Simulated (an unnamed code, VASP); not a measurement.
# Cross-check of CrAgSe2 between VASP and the unnamed code

One calculation is typed for both programs; each brings its own data sets and cutoff. How far apart do they land?

Calculated with the unnamed code; plane waves, with VASP 6.6.1 beside it; relaxation of the atoms at LDA, DFT+U, band structure at LDA and band structure at PBE.

In doubt: warnings of the run leave room for a lower electronic state, so energies may not be the lowest and differences between runs may mislead.

### Step 1. The starting structure

The structure is trigonal, space group R3m (No. 160). The conventional cell has a = 3.682 Å, b = 3.682 Å, c = 21.230 Å, α = 90.00°, β = 90.00°, γ = 120.00°. Ag has 4 Se at 2.46 to 2.85 Å nearest. Se has 3 Cr at 2.46 Å and 3 Ag at 2.85 Å nearest. Nearest to Se lie 1 Ag at 2.46 Å and 3 Cr at 2.59 Å. Cr has 6 Se at 2.46 to 2.59 Å nearest. Farther neighbours and most contacts between anions are not listed.

### Step 2. The unnamed code: relaxation of the atoms, LDA, DFT+U

The unnamed code runs on its default PAW (the set named soft_2) files.

A relaxation sums small force errors into a geometry.

Contents of input.yaml:

```yaml
crystal:
  lattice:
    - [1.841, 1.0629018456, 7.0766666667]
    - [-1.841, 1.0629018456, 7.0766666667]
    - [0.0, -4.2516073824, 14.1533333334]
  atoms:
    - { symbol: Ag, position: [0.852, 0.852, 0.426] }
    - { symbol: Ag, position: [0.852, 0.852, 0.926] }
    - { symbol: Se, position: [0.275, 0.275, 0.1375] }
    - { symbol: Se, position: [0.275, 0.275, 0.6375] }
    - { symbol: Se, position: [0.736, 0.736, 0.368] }
    - { symbol: Se, position: [0.736, 0.736, 0.868] }
    - { symbol: Cr, position: [0.0, 0.0, 0.0], spin: 3.0 }
    - { symbol: Cr, position: [0.0, 0.0, 0.5], spin: -3.0 }
hamiltonian:
  xc: lda
  pseudopotentials: { kind: paw }
  hubbard:
    sites:
      - { species: Ag, l: d, u_eff: 5.0 }
      - { species: Cr, l: d, u_eff: 3.7 }
magnetization:
  spin_polarized: true
kpoints:
  mp_grid: { grid: [8, 8, 4] }
scf:
  occupations: { method: gaussian, width: 0.03 }
relax:
  f_tol: 0.01
  max_steps: 60
output:
  forces: true
  stress: true
```

On the command line:

```
$ dft run input.yaml --threads 4 --pin off --max-ram 9216MiB --backend cpu --events-out ev --progress --plain --runs-dir out
```

Numbers of over 12 decimals in the logs are rounded to 6 here.

The program printed:

```text
Warning: output.stress: scf.convergence.dr2_threshold = 1e-7 eV (the SCF's general default) is looser than the 8e-10 eV advised for a printed stress (1e-10 eV for each atom of the cell: 8). What an SCF threshold leaves in a stress goes as its square root, and in the free energy as the threshold itself, and one threshold admits the most on a small cell: [figures from the program's tests cut] Every solve of this run an [...]
Ag: projections on atomic orbitals take those of the free atom [Ar 3d10] 4s2 4p6 4d10 5s1, of charge +0.00 (hamiltonian.pseudopotentials.projection_atoms); the dataset's partial waves leave at most 1.2e-5 of an orbital's norm unspanned inside its sphere
Se: projections on atomic orbitals take those of the free atom [Ar] 3d10 4s2 4p4, of charge +0.00 (hamiltonian.pseudopotentials.projection_atoms); the dataset's partial waves leave at most 2.3e-6 of an orbital's norm unspanned inside its sphere
Cr: projections on atomic orbitals take those of the free atom [Ne] 3s2 3p6 3d5 4s1, of charge +0.00 (hamiltonian.pseudopotentials.projection_atoms); the dataset's partial waves leave at most 7.0e-7 of an orbital's norm unspanned inside its sphere
Engine: dft, aarch64-unknown-linux-gnu
Pseudopotentials: kind: paw
Pseudopotential: Ag, paw, valence charge 19, recommended cutoff 420 eV (normal), Ag.paw
Pseudopotential: Se, paw, valence charge 16, recommended cutoff 420 eV (normal), Se.paw
Pseudopotential: Cr, paw, valence charge 14, recommended cutoff 420 eV (normal), Cr.paw
Functional definition: SPW92
  exchange = slater_x
  correlation = pw_c
Crystal: 8 atoms, lattice volume = 166.172 Å³
Basis set: ecut = 420 eV, 3269 PW (Γ)
Bands: 82, of which v1, the nominal top of the filled ones, is band 65 counted from 1 (64 counted from 0)
Symmetry: 2 space group operations
Space group: Cm (ITA 8), of the structure as read, at distance tolerance 5.5e-5 Å
Magnetic group: BNS 8.35 (UNI 42), of the structure as read, at distance tolerance 5.5e-5 Å
k-points: 78 of 256 (time reversal used)
Non-local potential: Ag, projectors of the file, l = 0: 3, l = 1: 2, l = 2: 2, l = 3: 1
Non-local potential: Se, projectors of the file, l = 0: 2, l = 1: 2, l = 2: 3, l = 3: 1
Non-local potential: Cr, projectors of the file, l = 0: 3, l = 1: 2, l = 2: 3, l = 3: 1
PAW form: soft (Blöchl's): semilocal exchange-correlation on the pseudo side does not see the compensation charge
PAW frozen core: Ag, regenerated for the run's functional, and the local potential with it (the file was generated under x = pbe(κ = 0.804, μ = 0.219515), c = pbe(β = 0.066725))
PAW frozen core: Se, regenerated for the run's functional, and the local potential with it (the file was generated under x = pbe(κ = 0.804, μ = 0.219515), c = pbe(β = 0.066725))
PAW frozen core: Cr, regenerated for the run's functional, and the local potential with it (the file was generated under x = pbe(κ = 0.804, μ = 0.219515), c = pbe(β = 0.066725))
PAW one-centre angular grid: Ag, 590 points (default); XC on 64 Gauss nodes
PAW one-centre angular grid: Se, 590 points (default); XC on 64 Gauss nodes
PAW one-centre angular grid: Cr, 590 points (default); XC on 64 Gauss nodes
Initial density: superposition of atomic densities (chi_scale 0.1, normalization cell, long waves kept (reshape's long-wave potential 0.12 eV rms))
Starting moments: Σ|m| = 6 μB on 2 of 8 sites
Starting magnetic order: antiferromagnet; a translation exchanges its spin sublattices: spin-degenerate at every k-point
Initial wavefunctions: pseudopotential atomic-orbital guess
Functional: x = slater, c = lda
SCF iter   1: F=—  HF=-43092.539573 eV  |F-HF|=—  |Δ(HF+E_count)|=         —  Δρ=4.77e-2 (↑4.77e-2 ↓4.77e-2)  dr2=1.57e1  dr2_m=2.01e0  M=0.000 μB ∫|m|=7.760 μB  β_m=1.00  ethr=3.10e-3  ⟨swp⟩=5.5  Hψ=20815  notcnv=0  defer=72
preconditioner: auto → Kerker (q_TF=auto, 2.619 Å⁻¹)  [metal: Δε(μ)=0.004 eV  Ē_g=9.418 eV  σ=0.030 eV  W_gap=0.07  n_scr=50 (ndim 8)  ℏωp=21.9 eV  f_vac=0.044  D(μ)=2.74/eV (n_scr^D=8)]
spin=Collinear: Kerker preconditioning applied to the charge; magnetization (m = ρ↑ − ρ↓) channel mixes plain (no charge-response kernel on spin).
SCF iter   2: F=—  HF=-43091.668039 eV  |F-HF|=—  |Δ(HF+E_count)|=   8.72e-1  Δρ=1.38e-2 (↑1.38e-2 ↓1.38e-2)  dr2=3.68e0  dr2_m=2.24e-2  M=0.000 μB ∫|m|=7.789 μB  β_m=1.00  ethr=3.10e-3  ⟨swp⟩=2.3  Hψ=8563  notcnv=0  defer=716
SCF iter   3: F=—  HF=-43091.741553 eV  |F-HF|=—  |Δ(HF+E_count)|=   7.35e-2  Δρ=1.01e-2 (↑1.01e-2 ↓1.01e-2)  dr2=2.13e0  dr2_m=3.64e-3  M=0.000 μB ∫|m|=7.787 μB  β_m=1.00  ethr=2.83e-3  ⟨swp⟩=2.0  Hψ=6365  notcnv=0  defer=714
SCF iter   4: F=—  HF=-43091.538891 eV  |F-HF|=—  |Δ(HF+E_count)|=   2.03e-1  Δρ=3.65e-3 (↑3.65e-3 ↓3.65e-3)  dr2=1.99e-1  dr2_m=4.20e-3  M=0.000 μB ∫|m|=7.796 μB  β_m=1.00  ethr=1.64e-3  ⟨swp⟩=2.6  Hψ=8489  notcnv=0  defer=720
SCF iter   5: F=—  HF=-43091.625015 eV  |F-HF|=—  |Δ(HF+E_count)|=   8.61e-2  Δρ=3.44e-3 (↑3.44e-3 ↓3.44e-3)  dr2=1.31e-1  dr2_m=2.38e-3  M=0.000 μB ∫|m|=7.723 μB  β_m=0.30  ethr=1.53e-4  ⟨swp⟩=2.4  Hψ=7412  notcnv=0  defer=712
[...]
SCF iter   8: F=—  HF=-43092.082566 eV  |F-HF|=—  |Δ(HF+E_count)|=   1.48e-2  Δρ=6.73e-4 (↑6.73e-4 ↓6.73e-4)  dr2=7.75e-4  dr2_m=4.04e-4  M=0.000 μB ∫|m|=7.821 μB  β_m=0.30  ethr=5.55e-6  ⟨swp⟩=2.1  Hψ=11220  notcnv=0  defer=704
Mixer restart at iter 8: flushing history
spin-set hold released at iteration 8 (site moments contracting): the magnetisation degrees of freedom join the quasi-Newton model from the next iteration; the mixer history was flushed
SCF iter   9: F=—  HF=-43092.094285 eV  |F-HF|=—  |Δ(HF+E_count)|=   1.17e-2  Δρ=1.10e-3 (↑1.10e-3 ↓1.10e-3)  dr2=3.31e-3  dr2_m=1.21e-3  M=0.000 μB ∫|m|=7.785 μB  β_m=0.65  ethr=5.96e-7  ⟨swp⟩=2.0  Hψ=10622  notcnv=0  defer=704
SCF iter  10: F=—  HF=-43092.107565 eV  |F-HF|=—  |Δ(HF+E_count)|=   1.33e-2  Δρ=1.06e-3 (↑1.06e-3 ↓1.06e-3)  dr2=4.00e-3  dr2_m=1.17e-3  M=0.000 μB ∫|m|=7.737 μB  β_m=0.82  ethr=5.96e-7  ⟨swp⟩=2.1  Hψ=11345  notcnv=0  defer=704
SCF iter  11: F=—  HF=-43092.111930 eV  |F-HF|=—  |Δ(HF+E_count)|=   4.37e-3  Δρ=6.76e-4 (↑6.76e-4 ↓6.76e-4)  dr2=1.67e-3  dr2_m=4.57e-4  M=0.000 μB ∫|m|=7.672 μB  β_m=0.87  ethr=5.96e-7  ⟨swp⟩=2.1  Hψ=9994  notcnv=0  defer=704
SCF iter  12: F=—  HF=-43092.111998 eV  |F-HF|=—  |Δ(HF+E_count)|=   6.80e-5  Δρ=1.43e-4 (↑1.43e-4 ↓1.43e-4)  dr2=9.94e-5  dr2_m=1.15e-5  M=0.000 μB ∫|m|=7.662 μB  β_m=0.94  ethr=5.96e-7  ⟨swp⟩=2.0  Hψ=11283  notcnv=0  defer=704
SCF iter  13: F=—  HF=-43092.112014 eV  |F-HF|=—  |Δ(HF+E_count)|=   1.56e-5  Δρ=4.31e-5 (↑4.31e-5 ↓4.31e-5)  dr2=3.73e-6  dr2_m=2.01e-6  M=0.000 μB ∫|m|=7.654 μB  β_m=0.84  ethr=7.65e-8  ⟨swp⟩=2.0  Hψ=10344  notcnv=0  defer=704
SCF iter  14: F=—  HF=-43092.112009 eV  |F-HF|=—  |Δ(HF+E_count)|=   4.94e-6  Δρ=3.39e-5 (↑3.39e-5 ↓3.39e-5)  dr2=4.30e-6  dr2_m=5.93e-7  M=0.000 μB ∫|m|=7.651 μB  β_m=0.92  ethr=2.87e-9  ⟨swp⟩=2.0  Hψ=10616  notcnv=0  defer=704
SCF iter  15: F=—  HF=-43092.112009 eV  |F-HF|=—  |Δ(HF+E_count)|=   3.19e-7  Δρ=4.43e-6 (↑4.43e-6 ↓4.43e-6)  dr2=3.72e-7  dr2_m=1.28e-9  M=0.000 μB ∫|m|=7.651 μB  β_m=0.87  ethr=2.87e-9  ⟨swp⟩=2.0  Hψ=8411  notcnv=0  defer=704
SCF iter  16: F=—  HF=-43092.112008 eV  |F-HF|=—  |Δ(HF+E_count)|=   4.16e-8  Δρ=4.70e-6 (↑4.70e-6 ↓4.70e-6)  dr2=2.31e-7  dr2_m=7.58e-9  M=0.000 μB ∫|m|=7.651 μB  β_m=0.80  ethr=2.86e-10  ⟨swp⟩=2.0  Hψ=10385  notcnv=0  defer=704
SCF iter  17: F=-43092.112008 eV  HF=-43092.112008 eV  |F-HF|=5.02e-8  |Δ(HF+E_count)|=   2.71e-8  Δρ=2.22e-6 (↑2.22e-6 ↓2.22e-6)  dr2=6.16e-8  dr2_m=1.65e-9  M=0.000 μB ∫|m|=7.651 μB  ethr=7.69e-11  ⟨swp⟩=1.0  Hψ=12460  notcnv=0
SCF 1 converged in 17 iterations: F = -43092.112008 eV  dr2 = 6.16e-8
a single-point calculation of the run's input, under the relaxation's own `scf.mixing.negative_modes` where the relaxation goes by `scf.lower_state_search: light` itself or types `scf.max_iter`, was made at the relaxed geometry, from the atoms, in 17 SCF iterations in all. It converged +0.0 meV from the relaxation's final energy, with moments (0.00, 0.00, -0.04, 0.04, 0.06, -0.06, 3.10, -3.10 Bohr magnetons, atom by atom), which does not count as lower, and the relaxation's result stands. No further magnetic order was relaxed to its end, and one can end lower (see `relax.adjacent_minimum`). Of at least 1 other set(s) of starting moments it isn't known whether they lead lower.
SCF converged after 2 iterations
Magnetization: 0.0000 μB (65.0000 up, 65.0000 down)
Absolute magnetization: 7.6559 μB (∫|ρ↑−ρ↓|, with the PAW one-centre terms)
Spin contamination: 3.5052 ħ² per cell (⟨S²⟩ above its minimum at these occupations)
Per-site moments (μB) at R_I (Å): [(-0.000407117, 1.046163), (0.000407117, 1.046163), (-0.044820, 1.059077), (0.044820, 1.059077), (0.062071, 1.037518), (-0.062071, 1.037518), (3.097084, 1.037518), (-3.097084, 1.037518)]
Free energy (F): -43092.112008 eV
Harris-Foulkes:  -43092.112008 eV  (|F-HF|=6.98e-10)
Internal energy: -43092.112008 eV  (E = F + TS)
E sigma→0 (E₀):  -43092.112008 eV
Fermi energy:    10.637883 eV
--- Per-component energies (eV) ---
  E_band       = -2657.001595
  E_kinetic    = 2219.763456
  E_local      = -18506.232121  (includes V_loc(G=0)·N_el)
  E_nonlocal   = -2003.762792
  E_hartree    = 8686.115481
  E_xc         = -1054.838259
  E_vxc        = -1213.558834  (∫ρ·V_xc dr)
  E_hubbard    = 4.260813  (on-site DFT+U / exact-exchange correction)
  E_vhub       = -58.721819  (the Hubbard potential's part of the band-sum identity)
  E_paw        = -17140.882515  (= ΣΔE_a)
  E_vpaw       = -466.717021  (= ΣTr[D̂ρ^β])
  E_aug_tail   = -0.001280  (compensation charges beyond the density's cutoff)
  E_ewald      = -15307.584105
  E_core_change = 11.049314  (= ΣΔE_core)
  E_smearing   = -0.000000  (= −TS)
  E_closure    = -0.000000  (closes the sum)
  Σ components = -43092.112008   (vs F -43092.112008, Δ=0.00e0)
--- Forces (eV/Å), atoms counted from 1 ---
  atom   1  Ag     0.00000000     0.00011722    -0.00129833
  atom   2  Ag     0.00000000     0.00011722    -0.00129833
  atom   3  Se     0.00000000    -0.00103569     0.00105073
  atom   4  Se     0.00000000    -0.00103569     0.00105073
  atom   5  Se     0.00000000    -0.00063641     0.00271327
  atom   6  Se     0.00000000    -0.00063641     0.00271327
  atom   7  Cr     0.00000000     0.00155455    -0.00246088
  atom   8  Cr     0.00000000     0.00155455    -0.00246088
  max |Σ_I F_I| component: 9.58e-6 eV/Å
--- Stress (GPa, compression-positive) ---
       -0.719148       0.000000       0.000000
        0.000000      -1.489198      -0.126193
        0.000000      -0.126192      -3.182932
  P = ⅓ Tr σ = -1.7971 GPa (-17.971 kbar)
--- Relaxed structure (5 steps of the walk, 5 accepted, 0 SCFs on fresh bases) ---
  F+E_penalty+E_count = -43092.11200846 eV   max|allowed force component| = 2.712e-3 eV/Å
  atoms:
    - { symbol: Ag, position: [0.853098, 0.853098, 0.428079] }
    - { symbol: Ag, position: [0.853098, 0.853098, 0.928079] }
    - { symbol: Se, position: [0.270868, 0.270868, 0.133851] }
    - { symbol: Se, position: [0.270868, 0.270868, 0.633851] }
    - { symbol: Se, position: [0.734093, 0.734093, 0.367894] }
    - { symbol: Se, position: [0.734093, 0.734093, 0.867894] }
    - { symbol: Cr, position: [0.00494086, 0.00494086, 0.00167597] }
    - { symbol: Cr, position: [0.00494086, 0.00494086, 0.501676] }
```

It took 2.8 min on 4 threads of Arm Neoverse V2, shared host; peak memory 2.4 GiB.

(Part 1 of 3 ends here.)

[Lines on the potential files, build, host, timing and source positions are cut from VASP's logs without a mark.]

[Logs are printed without paths, hosts, clocks, repeated set-up lines and the standing remarks that a program may print on its own settings, such as how far it seeks lower states.]

[Hosts, paths, dates, database ids (printed as entryN), source tags and the programs' standing remarks are cut or masked in the printed files.]
